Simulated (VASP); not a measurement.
# YP2Pd2 (I4/mmm) in VASP: notebook, part 2 of 2

VASP 6.6.1. The steps go on from the part before.

**4. Single point, PBEsol**

This run uses another cell than the first one, of 17.60 Å³/atom.

INCAR

```
  PREC = Accurate
  ENCUT = 520
  EDIFF = 1E-7
  ISMEAR = 1
  SIGMA = 0.1
  LREAL = False
  LASPH = True
  NELM = 60
  ALGO = Normal
  ISIF = 2
  LWAVE = False
  LCHARG = False
  GGA = PS
  NBANDS = 28
```

KPOINTS

```
Automatic mesh
0
Gamma
  9 9 9
```

POSCAR

```
YP2Pd2
1.0
   -2.0893374421      2.0893374421      5.0409411553
    2.0893374421     -2.0893374421      5.0409411553
    2.0893374421      2.0893374421     -5.0409411553
Y P Pd
1 2 2
Direct
    0.0000000000      0.0000000000      0.0000000000
    0.3894394600      0.3894394600      0.0000000000
    0.6105605400      0.6105605400      0.0000000000
    0.7500000000      0.2500000000      0.5000000000
    0.2500000000      0.7500000000      0.5000000000
```

Potentials or basis: VASP PAW PBE potentials, release 64 (Y_sv, P, Pd).

Started as:

```console
cat potpaw_PBE.64/Y_sv/POTCAR potpaw_PBE.64/P/POTCAR potpaw_PBE.64/Pd/POTCAR > POTCAR
mpirun -np 1 vasp_std > vasp.out
```

OUTCAR:

```text
PREC = Accurate
   ENCUT = 520
   EDIFF = 1E-7
   ISMEAR = 1
   LREAL = False
   LASPH = True
   NELM = 60
   ISIF = 2
   GGA = PS

 ion  position               nearest neighbor table
   1  0.000  0.000  0.000-   3 3.16   3 3.16   3 3.16   2 3.16   3 3.16   2 3.16   2 3.16   2 3.16
                             5 3.27   5 3.27   4 3.27   4 3.27   4 3.27   5 3.27   5 3.27   4 3.27
   2  0.389  0.389  0.000-   3 2.23   5 2.52   4 2.52   4 2.52   5 2.52   1 3.16   1 3.16   1 3.16
                             1 3.16
   3  0.611  0.611  0.000-   2 2.23   4 2.52   5 2.52   4 2.52   5 2.52   1 3.16   1 3.16   1 3.16
                             1 3.16
   4  0.750  0.250  0.500-   2 2.52   3 2.52   2 2.52   3 2.52   5 2.95   5 2.95   5 2.95   5 2.95
                             1 3.27   1 3.27   1 3.27   1 3.27
   5  0.250  0.750  0.500-   2 2.52   3 2.52   2 2.52   3 2.52   4 2.95   4 2.95   4 2.95   4 2.95
                             1 3.27   1 3.27   1 3.27   1 3.27

  LATTYP: Found a body centered tetragonal cell.
 ALAT       =     4.1786748842
 C/A-ratio  =     2.4126984247

  Lattice vectors:

 A1 = (  -2.0893374421,   2.0893374421,   5.0409411553)
 A2 = (   2.0893374421,  -2.0893374421,   5.0409411553)
 A3 = (   2.0893374421,   2.0893374421,  -5.0409411553)

Analysis of symmetry for initial positions (statically):
[... 185 lines left out ...]
 Fermi energy:         8.1475889293

 k-point     1 :       0.0000    0.0000    0.0000
  band No.  band energies     occupation
      1     -35.1366      2.00000
      2     -15.1201      2.00000
      3     -15.1201      2.00000
      4     -15.1094      2.00000
      5      -5.2837      2.00000
      6      -1.8622      2.00000
[... 733 lines left out ...]
     27      11.7245      0.00000
     28      12.2964      0.00000

 [... further k-points ...]

------------------------ aborting loop because EDIFF is reached ----------------------------------------

  FORCE on cell =-STRESS in cart. coord.  units (eV):
  Direction    XX          YY          ZZ          XY          YZ          ZX
  --------------------------------------------------------------------------------------
  -------------------------------------------------------------------------------------
  Total       -6.3090608     -6.3090608     -6.2494890      0.0000000      0.0000000     -0.0000000
  in kB     -114.8382324   -114.8382324   -113.7539006      0.0000000      0.0000000     -0.0000000
  external PRESSURE =    -114.4767885 kB  Pullay stress =       0.0000000 kB

 VOLUME and BASIS-vectors are now :
 -----------------------------------------------------------------------------
  energy-cutoff  :      520.00
  volume of cell :       88.02
      direct lattice vectors                 reciprocal lattice vectors
    -2.089337442  2.089337442  5.040941155     0.000000000  0.239310314  0.099187827
     2.089337442 -2.089337442  5.040941155     0.239310314  0.000000000  0.099187827
     2.089337442  2.089337442 -5.040941155     0.239310314  0.239310314  0.000000000

 POSITION                                       TOTAL-FORCE (eV/Angst)
 -----------------------------------------------------------------------------------
      0.00000      0.00000      0.00000        -0.000000     -0.000000      0.000000
      0.00000      0.00000      3.92628         0.000000      0.000000     -0.479261
      0.00000      0.00000      6.15560         0.000000      0.000000      0.479261
     -0.00000      2.08934      2.52047        -0.000000     -0.000000     -0.000000
      2.08934     -0.00000      2.52047        -0.000000     -0.000000      0.000000
 -----------------------------------------------------------------------------------
    total drift:                                0.000000     -0.000000      0.000000

  FREE ENERGIE OF THE ION-ELECTRON SYSTEM (eV)
  ---------------------------------------------------
  free  energy   TOTEN  =       -35.1104534574 eV

  energy  without entropy=      -35.1116981434  energy(sigma->0) =      -35.11086835
```

Wall time 2.2 min (1 thread of Intel Xeon 6975P-C (Granite Rapids), shared host); peak memory 0.47 GiB.

Results:

- Free energy: -35.1105 eV
- Pressure: -11.4 GPa
- Largest force: 0.479 eV/Å
- Band gap on the k mesh: zero (an odd number of electrons rules out a gap without spin polarisation)

Forces on the atoms (eV/Å):
```
Y    0.000  0.000  0.000
P    0.000  0.000 -0.479
P    0.000  0.000  0.479
Pd   0.000  0.000  0.000
Pd   0.000  0.000  0.000
```

Caveat: the cell stands under tension; the PAW data sets were made with another functional, which shifts forces and pressure a little.

**5. Summary**

| cell | gap on the mesh (eV) | pressure (GPa) | largest force (eV/Å) |
| --- | --- | --- | --- |
| a = 5.732 Å, angles 138.1, 138.1, 60.8°, 5 atoms | none | -5.0 | 0.39 |
| a = 5.788 Å, angles 138.1, 138.1, 60.8°, 5 atoms | none | -8.6 | 0.43 |
| a = 5.843 Å, angles 138.1, 138.1, 60.8°, 5 atoms | none | -11.4 | 0.48 |

Alike in all rows: task single point; level PBEsol; potentials or basis VASP PAW PBE potentials, release 64 (Y_sv, P, Pd); no spin polarisation; k mesh 9 × 9 × 9; cutoff (eV) 520; smearing methfessel-paxton 0.1 eV.

Caveats: the cell stands under tension; the PAW data sets were made with another functional, which shifts forces and pressure a little.

Total energies depend on the potentials used, so only differences within one code and one set of settings carry meaning.
